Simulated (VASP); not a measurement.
# Si (P1) in VASP: further runs

Si is run at these levels: PBE; tasks: single point.

Everything below comes from runs of VASP 6.6.1. Logs are shortened: lines on timing, memory, paths and dates and some standing lists are left out, and cuts for length are marked.

**1. The cell of the first run**

The typed cell holds 16 atoms: a = 7.428 Å, b = 7.428 Å, c = 7.428 Å, α = 60.00°, β = 60.00°, γ = 60.00°.

**2. Single point, PBE**

INCAR reads:

```
ALGO = Normal
EDIFF = 1E-6
ENCUT = 400
GGA = PE
GGA_COMPAT = F
ISIF = 2
ISMEAR = -1
ISYM = -1
LASPH = T
LCHARG = F
LREAL = Auto
LWAVE = F
NBANDS = 46
NELM = 120
PREC = Accurate
SIGMA = 0.1034
```

KPOINTS reads:

```
explicit points
4
Reciprocal
  0.25000000   0.25000000   0.25000000 2
  0.25000000   0.25000000   0.75000000 2
  0.25000000   0.75000000   0.25000000 2
  0.25000000   0.75000000   0.75000000 2
```

POSCAR reads:

```
Si
1.0
    0.0000000000      5.2523050000     -5.2523050000
   -5.2523050000      0.0000000000     -5.2523050000
   -5.2523050000      5.2523050000      0.0000000000
Si
16
Direct
    0.7638879501      0.7602354585      0.2957433927
    0.3701565313      0.6429158246      0.3351020171
    0.7917486703      0.2367399646      0.3225443877
    0.2136125949      0.1879278717      0.3159638483
    0.7700659044      0.6690845257      0.7892885124
    0.2469398674      0.6436000004      0.9110521000
    0.8030447584      0.2007065469      0.8265144541
    0.3521492945      0.1625005593      0.7876716032
    0.8884961936      0.3836290924      0.4431302066
    0.4401507529      0.2681668334      0.4088218411
    0.9558013101      0.8192557363      0.4195279977
    0.3688632895      0.8263315820      0.5164002281
    0.9477774044      0.3211534745      0.9264663800
    0.4386243754      0.2838302422      0.9287116799
    0.8635555247      0.8333596392      0.9245748295
    0.4063602552      0.7967212491      0.9738459591
```

Potentials or basis: VASP PAW PBE potentials, release 64 (Si).

Command:

```sh
> cat potpaw_PBE.64/Si/POTCAR > POTCAR
> mpirun -np 1 vasp_std > vasp.out
```

OUTCAR:

```text
EDIFF = 1E-6
   ENCUT = 400
   GGA = PE
   ISIF = 2
   ISMEAR = -1
   ISYM = -1
   LASPH = T
   LREAL = Auto
   NELM = 120
   PREC = Accurate

 ion  position               nearest neighbor table
   1  0.764  0.760  0.296-   9 2.29  15 2.30  11 2.33  12 2.47
   2  0.370  0.643  0.335-  16 2.26  12 2.34  10 2.37  11 2.54   3 3.08
   3  0.792  0.237  0.323-   9 2.22  10 2.27  13 2.42  11 2.55   4 2.95   2 3.08
   4  0.214  0.188  0.316-   9 2.10  12 2.32  14 2.43  10 2.50   3 2.95
   5  0.770  0.669  0.789-  13 2.18  16 2.26  11 2.32  15 2.40
   6  0.247  0.644  0.911-  14 2.28  16 2.31  12 2.42  15 2.44
   7  0.803  0.201  0.827-  13 2.22  14 2.24  15 2.30   9 2.35
   8  0.352  0.163  0.788-  14 2.13  16 2.27  10 2.33  13 2.46
   9  0.888  0.384  0.443-   4 2.10   3 2.22   1 2.29   7 2.35
  10  0.440  0.268  0.409-   3 2.27   8 2.33   2 2.37   4 2.50
  11  0.956  0.819  0.420-   5 2.32   1 2.33   2 2.54   3 2.55
  12  0.369  0.826  0.516-   4 2.32   2 2.34   6 2.42   1 2.47
  13  0.948  0.321  0.926-   5 2.18   7 2.22   3 2.42   8 2.46
  14  0.439  0.284  0.929-   8 2.13   7 2.24   6 2.28   4 2.43
  15  0.864  0.833  0.925-   7 2.30   1 2.30   5 2.40   6 2.44
  16  0.406  0.797  0.974-   2 2.26   5 2.26   8 2.27   6 2.31

IMPORTANT INFORMATION: All symmetrisations will be switched off!
NOSYMM: (Re-)initialisation of all symmetry stuff for point group C_1.

----------------------------------------------------------------------------------------

                                     Primitive cell

  volume of cell :     289.7876

  direct lattice vectors                    reciprocal lattice vectors
     0.000000000  5.252305000 -5.252305000     0.095196300  0.095196300 -0.095196300
    -5.252305000  0.000000000 -5.252305000    -0.095196300 -0.095196300 -0.095196300
    -5.252305000  5.252305000  0.000000000    -0.095196300  0.095196300  0.095196300

  length of vectors
     7.427880965  7.427880965  7.427880965     0.164884827  0.164884827  0.164884827

  position of ions in fractional coordinates (direct lattice)
     0.763887950  0.760235458  0.295743393
     0.370156531  0.642915825  0.335102017
     0.791748670  0.236739965  0.322544388
     0.213612595  0.187927872  0.315963848
     0.770065904  0.669084526  0.789288512
     0.246939867  0.643600000  0.911052100
[... 8 lines left out ...]
     0.863555525  0.833359639  0.924574830
     0.406360255  0.796721249  0.973845959

  ion indices of the primitive-cell ions
   primitive index   ion index
                 1           1
                 2           2
                 3           3
                 4           4
                 5           5
                 6           6
[... 8 lines left out ...]
                15          15
                16          16

----------------------------------------------------------------------------------------

 KPOINTS: explicit points

Read explicit list of k-points.

 Found      4 k-points:

 Following reciprocal coordinates:
            Coordinates               Weight
  0.250000  0.250000  0.250000      0.250000
  0.250000  0.250000  0.750000      0.250000
  0.250000  0.750000  0.250000      0.250000
  0.250000  0.750000  0.750000      0.250000
   k-points           NKPTS =      4   k-points in BZ     NKDIM =      4   number of bands    NBANDS=     46
   number of dos      NEDOS =    301   number of ions     NIONS =     16
   total plane-waves  NPLWV = 110592
   dimension x,y,z NGX =    48 NGY =   48 NGZ =   48
   dimension x,y,z NGXF=    96 NGYF=   96 NGZF=   96
   ions per type =              16
   NGX,Y,Z   is equivalent  to a cutoff of  10.74, 10.74, 10.74 a.u.
   NGXF,Y,Z  is equivalent  to a cutoff of  21.49, 21.49, 21.49 a.u.
 SYSTEM =  unknown system
   PREC   = accura    normal or accurate (medium, high low for compatibility)
   ISTART =      0    job   : 0-new  1-cont  2-samecut
   ICHARG =      2    charge: 1-file 2-atom 10-const
   ISPIN  =      1    spin polarized calculation?
   LNONCOLLINEAR =      F non collinear calculations
   LSORBIT =      F    spin-orbit coupling
   LASPH  =      T    aspherical Exc in radial PAW
   ENCUT  =  400.0 eV  29.40 Ry    5.42 a.u.  12.11 12.11 12.11*2*pi/ulx,y,z
   NELM   =    120;   NELMIN=  2; NELMDL= -5     # of ELM steps
   EDIFF  = 0.1E-05   stopping-criterion for ELM
   LREAL  =      T    real-space projection
   EDIFFG = 0.1E-04   stopping-criterion for IOM
   NSW    =      0    number of steps for IOM
   IBRION =     -1    ionic relax: 0-MD 1-quasi-New 2-CG
   NFREE  =      0    steps in history (QN), initial steepest desc. (CG)
   ISIF   =      2    stress and relaxation
   ISYM   =     -1    0-nonsym 1-usesym 2-fastsym
   POTIM  = 0.5000    time-step for ionic-motion
   TEBEG  =    0.0;   TEEND  =   0.0 temperature during run
   PSTRESS=    0.0 pullay stress
   NELECT =      64.0000    total number of electrons
   NUPDOWN=      -1.0000    fix difference up-down
   EMIN   =  10.00;   EMAX   =-10.00  energy-range for DOS
   EFERMI =   0.00;   METHOD = LEGACY
   ISMEAR =    -1;   SIGMA  =   0.10  broadening in eV -4-tet -1-fermi 0-gaus
   EFERMI_NEDOS =   21; number of points for ismear=-14 and -15
   IALGO  =     38    algorithm
   IMIX   =      4    mixing-type and parameters
     AMIX     =   0.40;   BMIX     =  1.00
     AMIX_MAG =   1.60;   BMIX_MAG =  1.00
  volume/ion in A,a.u.               =      18.11       122.22
  Fermi-wavevector in a.u.,A,eV,Ry     =   0.989559  1.869995 13.323184  0.979226
  Thomas-Fermi vector in A             =   2.121166
   LORBIT       =      0    0 simple, 1 ext, 2 COOP (PROOUT), +10 PAW based schemes
   GGA     = PE    functional components
   LHFCALC =     F    Hartree Fock is set to
   AEXX    =    0.0000 exact exchange contribution
   IVDW    =     0    specifies the selected vdW correction
   LEPSILON=     F    determine dielectric tensor
   LRPA    =     F    only Hartree local field effects (RPA)
 non-spin polarized calculation
  energy-cutoff  :      400.00
  volume of cell :      289.79
 maximum number of plane-waves:      5264
 NGX is ok and might be reduce to    48
   NGX = 25   NGY = 25   NGZ = 25

 number of electron      64.0000000 magnetization

 Free energy of the ion-electron system (eV)
  ---------------------------------------------------
  ext. energy  EPLUGINS =         0.00000000
  ---------------------------------------------------
  free energy    TOTEN  =       -82.19652898 eV

  energy without entropy =      -82.15379944  energy(sigma->0) =      -82.17516421

 E-fermi :   7.1108     XC(G=0):  -9.9117

 val. band max:        6.8588884666   @ k =   0.2500   0.2500   0.2500
 cond. band min:       7.3769400721   @ k =   0.2500   0.2500   0.2500
 fundamental gap:      0.5180516055
 Fermi energy:         7.1108376455

 k-point     1 :       0.2500    0.2500    0.2500
  band No.  band energies     occupation
      1      -5.5817      2.00000
      2      -3.9455      2.00000
      3      -3.2481      2.00000
      4      -3.0271      2.00000
      5      -2.9411      2.00000
      6      -2.2048      2.00000
[... 36 lines left out ...]
     43       9.6429      0.00000
     44       9.8720      0.00000

 k-point     2 :       0.2500    0.2500    0.7500
  band No.  band energies     occupation
      1      -5.0209      2.00000
      2      -4.4882      2.00000
      3      -3.8238      2.00000
      4      -3.2937      2.00000
      5      -3.2041      2.00000
      6      -2.4103      2.00000
[... 36 lines left out ...]
     43      10.4225      0.00000
     44      10.6280      0.00000

 k-point     3 :       0.2500    0.7500    0.2500
  band No.  band energies     occupation
      1      -5.0501      2.00000
      2      -4.3833      2.00000
      3      -3.8050      2.00000
      4      -3.4437      2.00000
      5      -3.2460      2.00000
      6      -2.3627      2.00000
[... 36 lines left out ...]
     43      10.2999      0.00000
     44      10.5643      0.00000

 k-point     4 :       0.2500    0.7500    0.7500
  band No.  band energies     occupation
      1      -5.0198      2.00000
      2      -4.4603      2.00000
      3      -3.8600      2.00000
      4      -3.3449      2.00000
      5      -3.1739      2.00000
      6      -2.3772      2.00000
[... 36 lines left out ...]
     43      10.5003      0.00000
     44      10.6241      0.00000
 [bands above 44 left out]

------------------------ aborting loop because EDIFF is reached ----------------------------------------

  FORCE on cell =-STRESS in cart. coord.  units (eV):
  Direction    XX          YY          ZZ          XY          YZ          ZX
  --------------------------------------------------------------------------------------
  -------------------------------------------------------------------------------------
  Total       17.9428115     17.0773844     13.4788016      3.4658530      2.1802846      1.0665860
  in kB       99.2021922     94.4174199     74.5215799     19.1620036     12.0543545      5.8969395
  external PRESSURE =      89.3803973 kB  Pullay stress =       0.0000000 kB

 VOLUME and BASIS-vectors are now :
 -----------------------------------------------------------------------------
  energy-cutoff  :      400.00
  volume of cell :      289.79
      direct lattice vectors                 reciprocal lattice vectors
     0.000000000  5.252305000 -5.252305000     0.095196300  0.095196300 -0.095196300
    -5.252305000  0.000000000 -5.252305000    -0.095196300 -0.095196300 -0.095196300
    -5.252305000  5.252305000  0.000000000    -0.095196300  0.095196300  0.095196300

 POSITION                                       TOTAL-FORCE (eV/Angst)
 -----------------------------------------------------------------------------------
     -5.54632      5.56551     -8.00516        -1.108831     -0.206906      0.616982
     -5.13685      3.70423     -5.32097        -1.182066     -0.664080      1.316974
     -2.93753      5.85261     -5.40194         3.018284      0.065987      0.732193
     -2.64659      2.78150     -2.10901         2.699786      2.363344     -2.095495
     -7.65982      8.19021     -7.55886        -0.622232     -0.480134     -1.833219
     -8.16551      6.08213     -4.67739        -0.140518     -1.757096     -0.689721
[... 8 lines left out ...]
     -9.23321      9.39181     -8.91272         0.847654      0.878243     -0.090820
     -9.29956      7.24926     -6.31895         0.302079     -0.243413      0.287265
 -----------------------------------------------------------------------------------
    total drift:                                0.000407     -0.000835      0.002954

  FREE ENERGIE OF THE ION-ELECTRON SYSTEM (eV)
  ---------------------------------------------------
  free  energy   TOTEN  =       -82.1965289793 eV

  energy  without entropy=      -82.1537994355  energy(sigma->0) =      -82.17516421
```

Wall time 48 s (1 thread of AMD EPYC 9R45 (Zen 5), shared host); peak memory 0.27 GiB.

Results:

```yaml
Free_energy: -82.1965 eV
Pressure: 8.9 GPa
Largest_force: 4.155 eV/Å
Band_gap_on_the_k_mesh: 0.52 eV
```

Forces in eV/Å, atoms in the order of the input:
```
Si  -1.109 -0.207  0.617
Si  -1.182 -0.664  1.317
Si   3.018  0.066  0.732
Si   2.700  2.363 -2.095
Si  -0.622 -0.480 -1.833
Si  -0.141 -1.757 -0.690
Si   1.085 -0.410  0.010
Si   0.659 -2.777  1.743
Si  -2.884 -0.764  0.763
Si  -0.529 -0.523  0.474
Si  -0.218  0.026 -1.076
Si   0.747  0.537 -0.174
Si   0.025  2.728  0.031
Si  -2.699  1.228 -0.015
Si   0.848  0.878 -0.091
Si   0.302 -0.243  0.287
```

Stress tensor (GPa, compression positive):
```
9.92 1.92 0.59
1.92 9.44 1.21
0.59 1.21 7.45
```

Levels at points of the mesh, in eV from the valence-band top:
| k point | band 29 | band 30 | band 31 | band 32 | band 33 | band 34 | band 35 | band 36 |
| --- | --- | --- | --- | --- | --- | --- | --- | --- |
| (0.25, 0.25, 0.25) | -0.86 | -0.80 | -0.16 | 0.00 | 0.52 | 0.61 | 0.91 | 1.39 |

Caveat: the cell stands under pressure; the atoms stand as in a frame of molecular dynamics; a shifted mesh leaves out Γ, where band edges can lie; forces of over 1 eV/Å act on the atoms, so gaps and moduli don't describe the material at rest. A k mesh can miss the band edges.

**3. Single point, PBE**

INCAR reads:

```
SYSTEM = Si
PREC = Accurate ; ENCUT = 400
EDIFF = 1E-6 ; ISMEAR = -1
SIGMA = 0.1034 ; LREAL = Auto
LASPH = .TRUE. ; NELM = 120
ALGO = Normal ; ISIF = 2
LWAVE = .FALSE. ; LCHARG = .TRUE.
GGA = PE ; LELF = .TRUE.
LVHAR = .TRUE. ; NBANDS = 46
GGA_COMPAT = .FALSE. ; ISYM = -1
```

KPOINTS is that of step 2.

POSCAR reads:

```
Si
1.0
    0.0000000000      5.3004920000     -5.3004920000
   -5.3004920000      0.0000000000     -5.3004920000
   -5.3004920000      5.3004920000      0.0000000000
Si
16
Direct
    0.7333837123      0.7510047181      0.2828574215
    0.2344548393      0.6989349291      0.2867688509
    0.7353846586      0.2548807733      0.3018828252
    0.2747939248      0.2030973728      0.2826530066
    0.8133377053      0.6558340245      0.8111963946
    0.2287675371      0.7442904357      0.7949557324
    0.7736864804      0.2331502434      0.7623873406
    0.3037254844      0.1629178008      0.8231257589
    0.9058802466      0.3748055841      0.3688050090
    0.3363485880      0.3370447498      0.4296733209
    0.8611645862      0.8639260280      0.4194310641
    0.3872589563      0.8232069778      0.4032450195
    0.9470635933      0.2977525483      0.9284438124
    0.3790806589      0.3710238597      0.9005379123
    0.8325933706      0.8876718425      0.9059109041
    0.4230055436      0.7898065878      0.9224929497
```

Potentials or basis: VASP PAW PBE potentials, release 64 (Si).

Command:

```sh
> cat potpaw_PBE.64/Si/POTCAR > POTCAR
> mpirun -np 1 vasp_std > vasp.out
```

OUTCAR:

```text
SYSTEM = Si
   PREC = Accurate
   ENCUT = 400
   EDIFF = 1E-6
   ISMEAR = -1
   LREAL = Auto
   LASPH = .TRUE.
   NELM = 120
   ISIF = 2
   GGA = PE
   ISYM = -1

 ion  position               nearest neighbor table
   1  0.733  0.751  0.283-  12 2.14  11 2.31  15 2.31   9 2.33
   2  0.234  0.699  0.287-  10 2.22  16 2.27  11 2.31  12 2.41
   3  0.735  0.255  0.302-   9 2.22  13 2.37  11 2.40  10 2.48
   4  0.275  0.203  0.283-  10 2.12   9 2.28  12 2.33  14 2.35
   5  0.813  0.656  0.811-  13 2.19  15 2.27  16 2.39  11 2.47
   6  0.229  0.744  0.795-  14 2.29  16 2.32  12 2.42  15 2.43
[... 8 lines left out ...]
  15  0.833  0.888  0.906-   7 2.15   5 2.27   1 2.31   6 2.43
  16  0.423  0.790  0.922-   2 2.27   8 2.29   6 2.32   5 2.39

IMPORTANT INFORMATION: All symmetrisations will be switched off!
NOSYMM: (Re-)initialisation of all symmetry stuff for point group C_1.

----------------------------------------------------------------------------------------

                                     Primitive cell

  volume of cell :     297.8369

[... 133 lines left out ...]
  band No.  band energies     occupation
      1      -5.6978      2.00000
      2      -4.1273      2.00000
      3      -3.4537      2.00000
      4      -3.2637      2.00000
      5      -3.1184      2.00000
      6      -2.5243      2.00000
[... 177 lines left out ...]
     43      10.1884      0.00000
     44      10.2344      0.00000
 [bands above 44 left out]

------------------------ aborting loop because EDIFF is reached ----------------------------------------

  FORCE on cell =-STRESS in cart. coord.  units (eV):
  Direction    XX          YY          ZZ          XY          YZ          ZX
  --------------------------------------------------------------------------------------
  -------------------------------------------------------------------------------------
  Total       17.5235218     13.1980927     17.3547285      5.7039571      1.5280616      3.1147293
  in kB       94.2656418     70.9975254     93.3576389     30.6837394      8.2200203     16.7553051
  external PRESSURE =      86.2069354 kB  Pullay stress =       0.0000000 kB

 VOLUME and BASIS-vectors are now :
 -----------------------------------------------------------------------------
  energy-cutoff  :      400.00
  volume of cell :      297.84
      direct lattice vectors                 reciprocal lattice vectors
     0.000000000  5.300492000 -5.300492000     0.094330866  0.094330866 -0.094330866
    -5.300492000  0.000000000 -5.300492000    -0.094330866 -0.094330866 -0.094330866
    -5.300492000  5.300492000  0.000000000    -0.094330866  0.094330866  0.094330866

 POSITION                                       TOTAL-FORCE (eV/Angst)
 -----------------------------------------------------------------------------------
     -5.47998      5.38658     -7.86799         1.180310      1.495887     -1.481752
     -5.22472      2.76274     -4.94743        -1.303439      0.037225     -0.985002
     -2.95112      5.49803     -5.24889         1.235548     -0.707546      1.550955
     -2.57472      2.95474     -2.53306         2.274656     -1.466460      0.819410
     -7.77598      8.61083     -7.78733        -0.364447     -2.756442     -0.826066
     -8.15876      5.42624     -5.15769         0.368288     -0.879069     -0.134578
[... 8 lines left out ...]
     -9.50687      9.21493     -9.11825         1.346824      2.184220      0.531677
     -9.07603      7.13180     -6.42850         0.567541      0.196692     -0.235782
 -----------------------------------------------------------------------------------
    total drift:                                0.002988     -0.002516     -0.000451

  FREE ENERGIE OF THE ION-ELECTRON SYSTEM (eV)
  ---------------------------------------------------
  free  energy   TOTEN  =       -83.4473361986 eV

  energy  without entropy=      -83.4188426740  energy(sigma->0) =      -83.43308944
```

Run time: 59 s. Hardware: 1 thread of AMD EPYC 9R45 (Zen 5), shared host; peak memory 0.29 GiB.

Results:

```yaml
Free_energy: -83.4473 eV
Pressure: 8.6 GPa
Largest_force: 3.953 eV/Å
Band_gap_on_the_k_mesh: 0.58 eV
```

Forces in eV/Å, atoms in the order of the input:
```
Si   1.180  1.496 -1.482
Si  -1.303  0.037 -0.985
Si   1.236 -0.708  1.551
Si   2.275 -1.466  0.819
Si  -0.364 -2.756 -0.826
Si   0.368 -0.879 -0.135
Si  -1.983 -1.400 -2.126
Si   1.248 -0.625 -1.220
Si  -1.275  0.854  0.486
Si  -1.175  3.579 -1.197
Si  -0.649  0.578  0.104
Si  -1.728 -1.285  2.428
Si  -0.137 -1.015  2.784
Si   0.395  1.209 -0.497
Si   1.347  2.184  0.532
Si   0.568  0.197 -0.236
```

Levels at points of the mesh, in eV from the valence-band top:
```csv
k point,band 30,band 31,band 32,band 33,band 34,band 35
"(0.25, 0.25, 0.25)",-0.81,-0.66,0.00,0.58,0.72,0.84
```

Caveat: the cell stands under pressure; the atoms stand as in a frame of molecular dynamics; a shifted mesh leaves out Γ, where band edges can lie; forces of over 1 eV/Å act on the atoms, so gaps and moduli don't describe the material at rest. A k mesh can miss the band edges.

[end of part 1 of 2]
